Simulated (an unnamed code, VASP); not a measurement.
# Cross-check of EuO between VASP and the unnamed code

Wanted: the spread between two codes on one cell, functional and k mesh. The cell is taken from a series of VASP runs on this material, whose earlier steps may have relaxed, scaled or displaced it; both programs get it as it stands.

Main program and level: unnamed code; plane waves, with VASP 6.6.1 beside it; relaxation of cell and atoms at PBE and relaxation of cell and atoms at RPBE.

### 1. The structure

Symmetry: Fm-3m, No. 225, cubic system. The conventional cell has a = 5.056 Å, b = 5.056 Å, c = 5.056 Å, α = 90.00°, β = 90.00°, γ = 90.00°. Nearest to Eu lie 6 O at 2.53 Å. O has 6 Eu at 2.53 Å nearest. Farther neighbours and most contacts between anions are not listed.

### 2. The unnamed code: relaxation of cell and atoms, PBE

The unnamed code runs on its default PAW (the set named soft_2) files.

The relaxed volume is the usual yardstick between codes: its relative difference is about their pressure difference at one cell divided by the bulk modulus.

input.yaml

```yaml
crystal:
  lattice:
    - [0.0, 2.5280969199, 2.5280969199]
    - [2.5280969199, 0.0, 2.5280969199]
    - [2.5280969199, 2.5280969199, 0.0]
  atoms:
    - { symbol: Eu, position: [0.0, 0.0, 0.0], spin: 7.0 }
    - { symbol: O, position: [0.5, 0.5, 0.5] }
hamiltonian:
  xc: pbe
  pseudopotentials: { kind: paw }
magnetization:
  spin_polarized: true
kpoints:
  mp_grid: { grid: [16, 16, 16] }
scf:
  occupations: { method: methfessel_paxton, width: 0.15 }
relax:
  f_tol: 0.01
  max_steps: 60
  cell: { stress_tol: 0.05 }
output:
  forces: true
  stress: true
```

Started as:

```console
$ dft run input.yaml --threads 4 --pin off --max-ram 9216MiB --backend cpu --events-out ev --progress --plain --runs-dir out
```

Numbers of over 12 decimals in the logs are rounded to 6 here.

Output:

```text
Engine: dft, x86_64-unknown-linux-gnu
Pseudopotentials: kind: paw
Pseudopotential: Eu, paw, valence charge 17, recommended cutoff 420 eV (normal), Eu.paw
Pseudopotential: O, paw, valence charge 6, recommended cutoff 420 eV (normal), O.paw
Functional definition: PBE
  parameter kappa = 0.804
  parameter beta = 0.066725
  exchange = pbe_x(kappa = kappa, mu = beta*pi^2/3)
  correlation = pbe_c(beta = beta)
Crystal: 2 atoms, lattice volume = 32.316 Å³
Basis set: ecut = 420 eV, 609 PW (Γ), exchange–correlation on 48×48×48 points (8 copies of the dense FFT grid, shifted against one another)
Bands: 19, of which v1, the nominal top of the filled ones, is band 12 counted from 1 (11 counted from 0)
Symmetry: 48 space group operations
Space group: Fm-3m (ITA 225), of the structure as read, at distance tolerance 3.2e-5 Å
Magnetic group: BNS 225.116 (UNI 1618), of the structure as read, at distance tolerance 3.2e-5 Å
k-points: 145 of 4096
Non-local potential: Eu, projectors of the file, l = 0: 3, l = 1: 2, l = 2: 2, l = 3: 3
Non-local potential: O, projectors of the file, l = 0: 2, l = 1: 2, l = 2: 1
PAW form: soft (Blöchl's): semilocal exchange-correlation on the pseudo side does not see the compensation charge
PAW one-centre angular grid: Eu, 590 points (default); XC on 64 Gauss nodes
PAW one-centre angular grid: O, 110 points (default); XC on 64 Gauss nodes
Initial density: superposition of atomic densities (chi_scale 0.1, normalization cell)
Starting moments: Σ|m| = 7 μB on 1 of 2 sites
Initial wavefunctions: pseudopotential atomic-orbital guess
Functional: x = pbe(κ = 0.804, μ = 0.219515), c = pbe(β = 0.066725)
SCF iter   1: F=—  HF=-9337.755769 eV  |F-HF|=—  |Δ(HF+E_count)|=         —  Δρ=6.80e-2 (↑6.39e-2 ↓6.80e-2)  dr2=5.71e0  dr2_m=2.14e-1  M=6.775 μB ∫|m|=6.846 μB  β_m=0.30  ethr=3.10e-3  ⟨swp⟩=5.1  Hψ=22982  notcnv=0
Mixer restart at iter 1: flushing history
preconditioner: auto → Kerker (q_TF=auto, 2.578 Å⁻¹)  [metal: Δε(μ)=0.004 eV  Ē_g=13.613 eV  σ=0.150 eV  W_gap=0.01  n_scr=14 (ndim 8)  ℏωp=29.9 eV  f_vac=0.000  D(μ)=4.24/eV (n_scr^D=58)]
spin=Collinear: Kerker preconditioning applied to the charge; magnetization (m = ρ↑ − ρ↓) channel mixes plain (no charge-response kernel on spin).
SCF iter   2: F=—  HF=-9336.819498 eV  |F-HF|=—  |Δ(HF+E_count)|=   9.36e-1  Δρ=3.42e-2 (↑3.26e-2 ↓3.42e-2)  dr2=1.42e0  dr2_m=1.20e-1  M=6.767 μB ∫|m|=6.873 μB  β_m=0.43  ethr=3.10e-3  ⟨swp⟩=2.2  Hψ=11993  notcnv=0  defer=295
SCF iter   3: F=—  HF=-9336.760906 eV  |F-HF|=—  |Δ(HF+E_count)|=   5.86e-2  Δρ=1.98e-2 (↑1.98e-2 ↓1.44e-2)  dr2=1.66e-1  dr2_m=3.15e-2  M=6.793 μB ∫|m|=6.940 μB  β_m=0.72  ethr=3.10e-3  ⟨swp⟩=2.6  Hψ=10837  notcnv=0  defer=296
SCF iter   4: F=—  HF=-9336.984927 eV  |F-HF|=—  |Δ(HF+E_count)|=         —  Δρ=1.02e-2 (↑1.02e-2 ↓4.09e-3)  dr2=5.38e-2  dr2_m=5.09e-3  M=6.883 μB ∫|m|=7.054 μB  β_m=0.72  ethr=7.21e-4  ⟨swp⟩=3.2  Hψ=11198  notcnv=0  defer=295
Mixer restart at iter 4: flushing history
SCF iter   5: F=—  HF=-9337.016606 eV  |F-HF|=—  |Δ(HF+E_count)|=   3.17e-2  Δρ=4.54e-3 (↑4.54e-3 ↓2.47e-3)  dr2=1.55e-2  dr2_m=6.84e-4  M=6.902 μB ∫|m|=7.077 μB  β_m=0.86  ethr=2.34e-4  ⟨swp⟩=2.4  Hψ=10468  notcnv=0  defer=295
SCF iter   6: F=—  HF=-9337.034493 eV  |F-HF|=—  |Δ(HF+E_count)|=   1.79e-2  Δρ=4.82e-3 (↑4.82e-3 ↓1.49e-3)  dr2=1.10e-2  dr2_m=1.36e-3  M=6.932 μB ∫|m|=7.114 μB  β_m=0.77  ethr=6.76e-5  ⟨swp⟩=2.5  Hψ=10273  notcnv=0  defer=295
SCF iter   7: F=—  HF=-9337.037666 eV  |F-HF|=—  |Δ(HF+E_count)|=   3.17e-3  Δρ=1.35e-3 (↑1.35e-3 ↓8.94e-4)  dr2=7.15e-4  dr2_m=8.99e-5  M=6.943 μB ∫|m|=7.128 μB  β_m=0.72  ethr=4.77e-5  ⟨swp⟩=2.1  Hψ=10419  notcnv=0  defer=295
SCF iter   8: F=—  HF=-9337.037836 eV  |F-HF|=—  |Δ(HF+E_count)|=   1.70e-4  Δρ=4.33e-4 (↑4.33e-4 ↓4.14e-4)  dr2=1.65e-4  dr2_m=6.40e-6  M=6.944 μB ∫|m|=7.130 μB  β_m=0.86  ethr=3.11e-6  ⟨swp⟩=2.0  Hψ=9296  notcnv=0  defer=295
SCF iter   9: F=—  HF=-9337.028260 eV  |F-HF|=—  |Δ(HF+E_count)|=         —  Δρ=1.99e-3 (↑1.99e-3 ↓3.05e-4)  dr2=1.08e-3  dr2_m=3.10e-4  M=6.959 μB ∫|m|=7.151 μB  β_m=0.86  ethr=7.15e-7  ⟨swp⟩=2.4  Hψ=8574  notcnv=0  defer=295
Mixer restart at iter 9: flushing history
iteration 9: the input's own smearing fills from here on; a Gaussian of 0.15 eV has filled iterations ahead of it
SCF iter  10: F=—  HF=-9337.029038 eV  |F-HF|=—  |Δ(HF+E_count)|=   7.78e-4  S|Δr|=    0.00e0  Δρ=3.98e-3 (↑3.98e-3 ↓4.63e-4)  dr2=3.91e-3  dr2_m=1.18e-3  M=6.950 μB ∫|m|=7.142 μB  β_m=0.48  ethr=7.15e-7  ⟨swp⟩=2.9  Hψ=10808  notcnv=0  defer=295  recentre
SCF iter  11: F=—  HF=-9337.028195 eV  |F-HF|=—  |Δ(HF+E_count)|=   8.43e-4  S|Δr|=    0.00e0  Δρ=9.18e-4 (↑9.18e-4 ↓2.05e-4)  dr2=2.50e-4  dr2_m=6.78e-5  M=6.958 μB ∫|m|=7.152 μB  β_m=0.58  ethr=7.15e-7  ⟨swp⟩=2.2  Hψ=10249  notcnv=0  defer=293
SCF iter  12: F=—  HF=-9337.028187 eV  |F-HF|=—  |Δ(HF+E_count)|=   7.36e-6  S|Δr|=    0.00e0  Δρ=1.33e-4 (↑1.33e-4 ↓6.92e-5)  dr2=3.63e-6  dr2_m=2.15e-6  M=6.958 μB ∫|m|=7.153 μB  β_m=0.67  ethr=7.15e-7  ⟨swp⟩=2.1  Hψ=7175  notcnv=0  defer=293
SCF iter  13: F=—  HF=-9337.026318 eV  |F-HF|=—  |Δ(HF+E_count)|=   1.87e-3  S|Δr|=    0.00e0  Δρ=1.03e-4 (↑1.03e-4 ↓7.20e-5)  dr2=3.27e-6  dr2_m=1.22e-6  M=6.958 μB ∫|m|=7.153 μB  β_m=0.83  ethr=1.58e-8  ⟨swp⟩=2.2  Hψ=8530  notcnv=0  defer=291
SCF iter  14: F=—  HF=-9337.026320 eV  |F-HF|=—  |Δ(HF+E_count)|=   1.28e-6  S|Δr|=    0.00e0  Δρ=2.13e-5 (↑2.13e-5 ↓8.81e-6)  dr2=4.05e-8  dr2_m=5.56e-8  M=6.958 μB ∫|m|=7.154 μB  β_m=0.82  ethr=4.35e-10  ⟨swp⟩=4.2  Hψ=23344  notcnv=0
SCF iter  15: F=-9337.026320 eV  HF=-9337.026320 eV  |F-HF|=6.60e-8  |Δ(HF+E_count)|=   7.58e-8  S|Δr|=    0.00e0  Δρ=2.13e-5 (↑2.13e-5 ↓3.96e-6)  dr2=9.30e-8  dr2_m=3.77e-8  M=6.958 μB ∫|m|=7.154 μB  ethr=1.76e-10  ⟨swp⟩=4.1  Hψ=15914  notcnv=0
SCF 1 converged in 15 iterations: F = -9337.026320 eV  dr2 = 9.30e-8
  greatest PAW one-centre occupation: 1.000 electrons in one spin orbital (limit 2), on the Eu atom at site 0 (counted from 0), in its partial waves of l = 0
relax step   1: F+E_penalty+E_count = -9337.02631971 eV  Δ(F+E_penalty+E_count) = +0.000e0 eV  max|allowed force component| = 5.916e-30 eV/Å  Δτ_max = 0.0000 Å  P = +0.241 GPa  Ω = 32.316 Å³  (15 SCF iters, dr2 threshold 1.00e-7 eV, accepted)
[...]
relax step   2: F+E_penalty+E_count = -9337.02594555 eV  Δ(F+E_penalty+E_count) = +3.742e-4 eV  max|allowed force component| = 5.312e-29 eV/Å  Δτ_max = 0.0000 Å  P = -0.199 GPa  Ω = 32.455 Å³  energy of the carried Pulay correction = -3.915e-4 eV  (6 SCF iters, dr2 threshold 1.46e-7 eV, accepted)
[...]
relax step   3: F+E_penalty+E_count = -9337.02616218 eV  Δ(F+E_penalty+E_count) = -2.166e-4 eV  max|allowed force component| = 9.335e-30 eV/Å  Δτ_max = 0.0000 Å  P = -0.001 GPa  Ω = 32.392 Å³  energy of the carried Pulay correction = -2.142e-4 eV  (6 SCF iters, dr2 threshold 9.93e-8 eV, accepted)
[...]
relax step   4: F+E_penalty+E_count = -9337.02640638 eV  Δ(F+E_penalty+E_count) = -2.442e-4 eV  max|allowed force component| = 6.820e-30 eV/Å  Δτ_max = 0.0000 Å  P = +0.009 GPa  Ω = 32.392 Å³  stress off target by 9.02e-3 GPa  SCF on the basis re-selected at this cell (its energy is not comparable with the rows above)  (6 SCF iters)
basis re-selected at this cell: Δ(F+E_penalty+E_count) = -2.442e-4 eV, ΔP = +0.010 GPa vs the last step (what re-selecting the basis moved, of the pressure what is left beyond the Pulay correction that the steps carried, after the strain that the cell walked since its last selection, with what the two solves' SCF thresholds leave and, on support functions, any second-order correction that the steps lacked; it is no m [...]
SCF converged after 6 iterations
Stability not checked: this state was not tested for a lower state beside it, because cold or Methfessel-Paxton smearing, or corrected tetrahedra, fill the levels in a way that the test cannot read (fill_not_monotonic; see scf.lower_state_search)
Magnetization: 6.9594 μB (14.9797 up, 8.0203 down)
Absolute magnetization: 7.1556 μB (∫|ρ↑−ρ↓|, with the PAW one-centre terms)
Spin contamination: 0.0159 ħ² per cell (⟨S²⟩ above its minimum at these occupations)
Per-site moments (μB) at R_I (Å): [(6.583810, 1.043659), (-0.080934, 1.043659)]
Free energy (F): -9337.026406 eV
Harris-Foulkes:  -9337.026406 eV  (|F-HF|=7.28e-12)
Internal energy: -9337.040373 eV  (E = F + TS)
E sigma→0 (E₀):  -9337.029898 eV
Entropy (-TS):   0.013966 eV (6.983 meV/atom)
Fermi energy:    14.836009 eV
Step filling:    the computed levels leave a gap of 0.0000 eV = 0.0 smearing widths at the electron count; against every level under it full and every level over it empty, smearing changes F+E_penalty+E_count by +3.114 meV and its σ→0 estimate by -0.378 meV
--- Per-component energies (eV) ---
  E_band       = 79.459315
  E_kinetic    = 533.481513
  E_local      = -1887.246353  (includes V_loc(G=0)·N_el)
  E_nonlocal   = 512.471502
  E_hartree    = 737.226550
  E_xc         = -255.439018
  E_vxc        = -302.816791  (∫ρ·V_xc dr)
  E_paw        = -6541.081124  (= ΣΔE_a)
  E_vpaw       = -250.885956  (= ΣTr[D̂ρ^β])
  E_aug_tail   = 0.002427  (compensation charges beyond the density's cutoff)
  E_ewald      = -2436.455870
  E_smearing   = 0.013966  (= −TS)
  E_closure    = 0.000000  (closes the sum)
  Σ components = -9337.026406   (vs F -9337.026406, Δ=0.00e0)
--- Forces (eV/Å), atoms counted from 1 ---
  atom   1  Eu     0.00000000    -0.00000000     0.00000000
  atom   2  O      0.00000000    -0.00000000     0.00000000
  max |Σ_I F_I| component: 1.37e-29 eV/Å
--- Stress (GPa, compression-positive) ---
        0.009018      -0.000000      -0.000000
       -0.000000       0.009018      -0.000000
       -0.000000      -0.000000       0.009018
  P = ⅓ Tr σ = 0.0090 GPa (0.090 kbar)
--- Relaxed structure (3 steps of the walk, 3 accepted, 1 SCFs on fresh bases) ---
  F+E_penalty+E_count = -9337.02640638 eV   max|allowed force component| = 6.820e-30 eV/Å   (the final SCF, on the basis selected at the relaxed cell)
  cell:  # Å, volume = 32.3918 Å³
    - [0, 2.530083, 2.530083]
    - [2.530083, 0, 2.530083]
    - [2.530083, 2.530083, 0]
  atoms:
    - { symbol: Eu, position: [0, 0, 0] }
    - { symbol: O, position: [0.5, 0.5, 0.5] }
```

The job ended after 8.4 s (4 threads of AMD EPYC 7B13 (Zen 3), shared host; peak memory 0.5 GiB).

[end of part 1 of 2]

[Lines on the potential files, build, host, timing and source positions are cut from VASP's logs without a mark.]

[Logs are printed without paths, hosts, clocks, repeated set-up lines and the standing remarks that a program may print on its own settings, such as how far it seeks lower states.]

[Hosts, paths, dates, database ids (printed as entryN), source tags and the programs' standing remarks are cut or masked in the printed files.]
